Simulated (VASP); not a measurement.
# TiTeS (P3m1) in VASP: notebook, part 3 of 3

VASP 6.6.1. Earlier steps stand in the parts before.

## 5. Single point, r2SCAN

This run uses another cell than the first one, of 24.46 Å³/atom.

File POSCAR:

```
TiTeS
1.0
    3.6035010000      0.0000000000      0.0000000000
   -1.8017510000      3.1207240000      0.0000000000
    0.0000000000      0.0000000000      6.5255860000
Ti Te S
1 1 1
Direct
    0.3333333333      0.6666666667      0.0332650000
    0.0000000000      0.0000000000      0.7470100000
    0.6666666667      0.3333333333      0.2197240000
```

File INCAR.step1:

```
SYSTEM = TiTeS
PREC = Accurate
ENCUT = 550
ISMEAR = -1
SIGMA = 0.05
LREAL = .False.
LASPH = .True.
NELM = 120
NBANDS = 19
GGA = PE
ALGO = Normal
EDIFF = 1E-5
LWAVE = .True.
LCHARG = .False.
GGA_COMPAT = .False.
```

File INCAR.step2:

```
SYSTEM = TiTeS
PREC = Accurate
ENCUT = 550
EDIFF = 1E-6
ISMEAR = -1
SIGMA = 0.05
LREAL = .False.
LASPH = .True.
NELM = 120
ALGO = Normal
ISIF = 2
LWAVE = .False.
LCHARG = .False.
METAGGA = R2SCAN
LMIXTAU = .True.
NBANDS = 19
ISTART = 1
GGA_COMPAT = .False.
```

File KPOINTS:

```
Automatic mesh
0
Gamma
  6 6 4
  0 0 0
```

Potentials or basis: VASP PAW PBE potentials, release 64 (Ti_sv, Te, S).

Started as:

```sh
cat potpaw_PBE.64/Ti_sv/POTCAR potpaw_PBE.64/Te/POTCAR potpaw_PBE.64/S/POTCAR > POTCAR
cp INCAR.step1 INCAR
mpirun -np 1 vasp_std > vasp.out
cp INCAR.step2 INCAR
mpirun -np 1 vasp_std > vasp.out
```

OUTCAR:

```text
SYSTEM = TiTeS
   PREC = Accurate
   ENCUT = 550
   EDIFF = 1E-6
   ISMEAR = -1
   LREAL = .False.
   LASPH = .True.
   NELM = 120
   ISIF = 2
   METAGGA = R2SCAN
   ISTART = 1

 ion  position               nearest neighbor table
   1  0.333  0.667  0.033-   3 2.41   3 2.41   3 2.41   2 2.80   2 2.80   2 2.80
   2  0.000  0.000  0.747-   1 2.80   1 2.80   1 2.80
   3  0.667  0.333  0.220-   1 2.41   1 2.41   1 2.41

  LATTYP: Found a hexagonal cell.
 ALAT       =     3.6035010000
 C/A-ratio  =     1.8109016759

  Lattice vectors:

 A1 = (   3.6035010000,   0.0000000000,   0.0000000000)
 A2 = (  -1.8017510000,   3.1207240000,   0.0000000000)
 A3 = (   0.0000000000,   0.0000000000,   6.5255860000)

Analysis of symmetry for initial positions (statically):
=====================================================================
 Subroutine PRICEL returns:
 Original cell was already a primitive cell.

 Routine SETGRP: Setting up the symmetry group for a
 hexagonal supercell.

 Subroutine GETGRP returns: Found  6 space group operations
 (whereof  6 operations were pure point group operations)
 out of a pool of 24 trial point group operations.

The static configuration has the point symmetry C_3v.

Analysis of symmetry for dynamics (positions and initial velocities):
=====================================================================
 Subroutine PRICEL returns:
 Original cell was already a primitive cell.

 Routine SETGRP: Setting up the symmetry group for a
 hexagonal supercell.

 Subroutine GETGRP returns: Found  6 space group operations
 (whereof  6 operations were pure point group operations)
 out of a pool of 24 trial point group operations.

The dynamic configuration has the point symmetry C_3v.

 Subroutine INISYM returns: Found  6 space group operations
 (whereof  6 operations are pure point group operations),
 and found     1 'primitive' translations

----------------------------------------------------------------------------------------

                                     Primitive cell

  volume of cell :      73.3837

  direct lattice vectors                    reciprocal lattice vectors
     3.603501000  0.000000000  0.000000000     0.277507901  0.160219276  0.000000000
    -1.801751000  3.120724000  0.000000000     0.000000000  0.320438462  0.000000000
     0.000000000  0.000000000  6.525586000     0.000000000  0.000000000  0.153242942

  length of vectors
     3.603501000  3.603501762  6.525586000     0.320438530  0.320438462  0.153242942

  position of ions in fractional coordinates (direct lattice)
     0.333333333  0.666666667  0.033265000
     0.000000000  0.000000000  0.747010000
     0.666666667  0.333333333  0.219724000

  ion indices of the primitive-cell ions
   primitive index   ion index
                 1           1
                 2           2
                 3           3

----------------------------------------------------------------------------------------

 KPOINTS: Automatic mesh

Automatic generation of k-mesh.
 Grid dimensions read from file:
 generate k-points for:    6    6    4

 Generating k-lattice:

  Cartesian coordinates                     Fractional coordinates (reciprocal lattice)
     0.046251317  0.026703213  0.000000000     0.166666667 -0.000000000  0.000000000
     0.000000000  0.053406410  0.000000000     0.000000000  0.166666667  0.000000000
     0.000000000  0.000000000  0.038310736     0.000000000  0.000000000  0.250000000

  Length of vectors
     0.053406422  0.053406410  0.038310736

  Shift w.r.t. Gamma in fractional coordinates (k-lattice)
     0.000000000  0.000000000  0.000000000

 Subroutine IBZKPT returns following result:
 ===========================================

 Found     24 irreducible k-points:

 Following reciprocal coordinates:
            Coordinates               Weight
  0.000000  0.000000  0.000000      1.000000
  0.166667  0.000000  0.000000      6.000000
  0.333333  0.000000  0.000000      6.000000
  0.500000  0.000000  0.000000      3.000000
  0.166667  0.166667  0.000000      6.000000
  0.333333  0.166667  0.000000     12.000000
[... 16 lines left out ...]
  0.333333  0.166667  0.500000     12.000000
  0.333333  0.333333  0.500000      2.000000
   k-points           NKPTS =     24   k-points in BZ     NKDIM =     24   number of bands    NBANDS=     19
   number of dos      NEDOS =    301   number of ions     NIONS =      3
   total plane-waves  NPLWV =  39200
   dimension x,y,z NGX =    28 NGY =   28 NGZ =   50
   dimension x,y,z NGXF=    56 NGYF=   56 NGZF=  100
   ions per type =               1   1   1
   NGX,Y,Z   is equivalent  to a cutoff of  12.92, 12.92, 12.74 a.u.
   NGXF,Y,Z  is equivalent  to a cutoff of  25.84, 25.84, 25.48 a.u.
 SYSTEM =  TiTeS
   PREC   = accura    normal or accurate (medium, high low for compatibility)
   ISTART =      1    job   : 0-new  1-cont  2-samecut
   ICHARG =      0    charge: 1-file 2-atom 10-const
   ISPIN  =      1    spin polarized calculation?
   LNONCOLLINEAR =      F non collinear calculations
   LSORBIT =      F    spin-orbit coupling
   LASPH  =      T    aspherical Exc in radial PAW
   ENCUT  =  550.0 eV  40.42 Ry    6.36 a.u.   6.89  6.89 12.48*2*pi/ulx,y,z
   NELM   =    120;   NELMIN=  2; NELMDL=  0     # of ELM steps
   EDIFF  = 0.1E-05   stopping-criterion for ELM
   LREAL  =      F    real-space projection
   EDIFFG = 0.1E-04   stopping-criterion for IOM
   NSW    =      0    number of steps for IOM
   IBRION =     -1    ionic relax: 0-MD 1-quasi-New 2-CG
   NFREE  =      0    steps in history (QN), initial steepest desc. (CG)
   ISIF   =      2    stress and relaxation
   ISYM   =      2    0-nonsym 1-usesym 2-fastsym
   POTIM  = 0.5000    time-step for ionic-motion
   TEBEG  =    0.0;   TEEND  =   0.0 temperature during run
   PSTRESS=    0.0 pullay stress
   NELECT =      24.0000    total number of electrons
   NUPDOWN=      -1.0000    fix difference up-down
   EMIN   =  10.00;   EMAX   =-10.00  energy-range for DOS
   EFERMI =   0.00;   METHOD = LEGACY
   ISMEAR =    -1;   SIGMA  =   0.05  broadening in eV -4-tet -1-fermi 0-gaus
   EFERMI_NEDOS =   21; number of points for ismear=-14 and -15
   IALGO  =     38    algorithm
   IMIX   =      4    mixing-type and parameters
     AMIX     =   0.40;   BMIX     =  1.00
     AMIX_MAG =   1.60;   BMIX_MAG =  1.00
  volume/ion in A,a.u.               =      24.46       165.07
  Fermi-wavevector in a.u.,A,eV,Ry     =   1.127921  2.131462 17.309415  1.272206
  Thomas-Fermi vector in A             =   2.264609
   LORBIT       =      0    0 simple, 1 ext, 2 COOP (PROOUT), +10 PAW based schemes
   METAGGA = R2SCAN    functional components
   LHFCALC =     F    Hartree Fock is set to
   AEXX    =    0.0000 exact exchange contribution
   IVDW    =     0    specifies the selected vdW correction
   LEPSILON=     F    determine dielectric tensor
   LRPA    =     F    only Hartree local field effects (RPA)
 non-spin polarized calculation
  energy-cutoff  :      550.00
  volume of cell :       73.38
 maximum number of plane-waves:      2178
   NGX = 13   NGY = 13   NGZ = 25

 number of electron      24.0000002 magnetization

 Free energy of the ion-electron system (eV)
  ---------------------------------------------------
  ext. energy  EPLUGINS =         0.00000000
  ---------------------------------------------------
  free energy    TOTEN  =       -49.93066594 eV

  energy without entropy =      -49.91880038  energy(sigma->0) =      -49.92473316

 E-fermi :   5.8728     XC(G=0): -10.0514

 val. band max:        5.8363407978   @ k =   0.5000   0.0000   0.5000
 cond. band min:       5.9049082912   @ k =   0.5000   0.0000   0.2500
 fundamental gap:      0.0685674934
 Fermi energy:         5.8728001546

 k-point     1 :       0.0000    0.0000    0.0000
  band No.  band energies     occupation
      1     -54.4792      2.00000
      2     -29.6729      2.00000
      3     -29.6728      2.00000
      4     -29.6394      2.00000
      5      -8.5081      2.00000
      6      -6.5288      2.00000
[... 11 lines left out ...]
     18      10.8313      0.00000
     19      12.8361      0.00000
[... 485 lines left out ...]
 k-point    24 :       0.3333    0.3333    0.5000
  band No.  band energies     occupation
      1     -54.4724      2.00000
      2     -29.7305      2.00000
      3     -29.7219      2.00000
      4     -29.6217      2.00000
      5      -7.4966      2.00000
      6      -4.8659      2.00000
[... 11 lines left out ...]
     18      12.3055      0.00000
     19      12.4702      0.00000

------------------------ aborting loop because EDIFF is reached ----------------------------------------

  FORCE on cell =-STRESS in cart. coord.  units (eV):
  Direction    XX          YY          ZZ          XY          YZ          ZX
  --------------------------------------------------------------------------------------
  -------------------------------------------------------------------------------------
  Total        0.0302659      0.0302659      0.1074427     -0.0000000     -0.0000000     -0.0000000
  in kB        0.6607920      0.6607922      2.3457846     -0.0000001     -0.0000000     -0.0000000
  external PRESSURE =       1.2224563 kB  Pullay stress =       0.0000000 kB

 VOLUME and BASIS-vectors are now :
 -----------------------------------------------------------------------------
  energy-cutoff  :      550.00
  volume of cell :       73.38
      direct lattice vectors                 reciprocal lattice vectors
     3.603501000  0.000000000  0.000000000     0.277507901  0.160219276  0.000000000
    -1.801751000  3.120724000  0.000000000     0.000000000  0.320438462  0.000000000
     0.000000000  0.000000000  6.525586000     0.000000000  0.000000000  0.153242942

 POSITION                                       TOTAL-FORCE (eV/Angst)
 -----------------------------------------------------------------------------------
     -0.00000      2.08048      0.21707         0.000000      0.000000     -0.013011
      0.00000      0.00000      4.87468        -0.000000     -0.000000     -0.012883
      1.80175      1.04024      1.43383         0.000000     -0.000000      0.025894
 -----------------------------------------------------------------------------------
    total drift:                               -0.000001     -0.000002      0.000956

  FREE ENERGIE OF THE ION-ELECTRON SYSTEM (eV)
  ---------------------------------------------------
  free  energy   TOTEN  =       -49.9306659394 eV

  energy  without entropy=      -49.9188003826  energy(sigma->0) =      -49.92473316
```

It took 2.1 min on 1 thread of Intel Xeon 8481C, shared host; peak memory 0.22 GiB.

What came out:

```
Free energy            : -49.9307 eV
Pressure               : 0.1 GPa
Largest force          : 0.026 eV/Å
Band gap on the k mesh : zero (bands 12 and 13 overlap by 0.20 eV)
```

Forces in eV/Å, atoms in the order of the input:
```
Ti   0.000  0.000 -0.013
Te   0.000  0.000 -0.013
S    0.000  0.000  0.026
```

Levels at points of the mesh, in eV from the Fermi level:
```
           k point  band 10  band 11  band 12  band 13  band 14  band 15
(0.00, 0.00, 0.00)    -1.31     0.16     0.16     0.74     0.74     1.05
(0.50, 0.00, 0.00)    -3.49    -2.63    -1.24     0.08     1.10     1.38
(0.00, 0.00, 0.50)    -2.93     0.15     0.15     0.65     0.65     1.26
(0.50, 0.00, 0.50)    -3.23    -2.10    -1.13    -0.04     1.10     1.33
```

Caveat: the PAW data sets were made with another functional, which shifts forces and pressure a little; spin-orbit coupling is left out, which moves the levels of the heavy elements.

## 6. Summary

```csv
cell,gap on the mesh (eV),pressure (GPa),largest force (eV/Å)
"a = 3.542, b = 3.542, c = 6.415 Å, angles 90.0, 90.0, 120.0°, 3 atoms",none,4.5,0.57
"a = 3.663, b = 3.663, c = 6.633 Å, angles 90.0, 90.0, 120.0°, 3 atoms",none,-3.3,0.45
"a = 3.633, b = 3.633, c = 6.580 Å, angles 90.0, 90.0, 120.0°, 3 atoms",none,-1.7,0.23
"a = 3.604, b = 3.604, c = 6.526 Å, angles 90.0, 90.0, 120.0°, 3 atoms",none,0.1,0.03
```

Alike in all rows: task single point; level r2SCAN; potentials or basis VASP PAW PBE potentials, release 64 (Ti_sv, Te, S); no spin polarisation; k mesh 6 × 6 × 4; cutoff (eV) 550; smearing fermi-dirac 0.05 eV.

Caveats: the PAW data sets were made with another functional, which shifts forces and pressure a little; spin-orbit coupling is left out, which moves the levels of the heavy elements; the cell stands under pressure (at least some runs); the cell stands under tension (at least some runs).

Total energies depend on the potentials used, so only differences within one code and one set of settings carry meaning.

The gap in the log of VASP goes by the Fermi energy; the results here count the filled bands.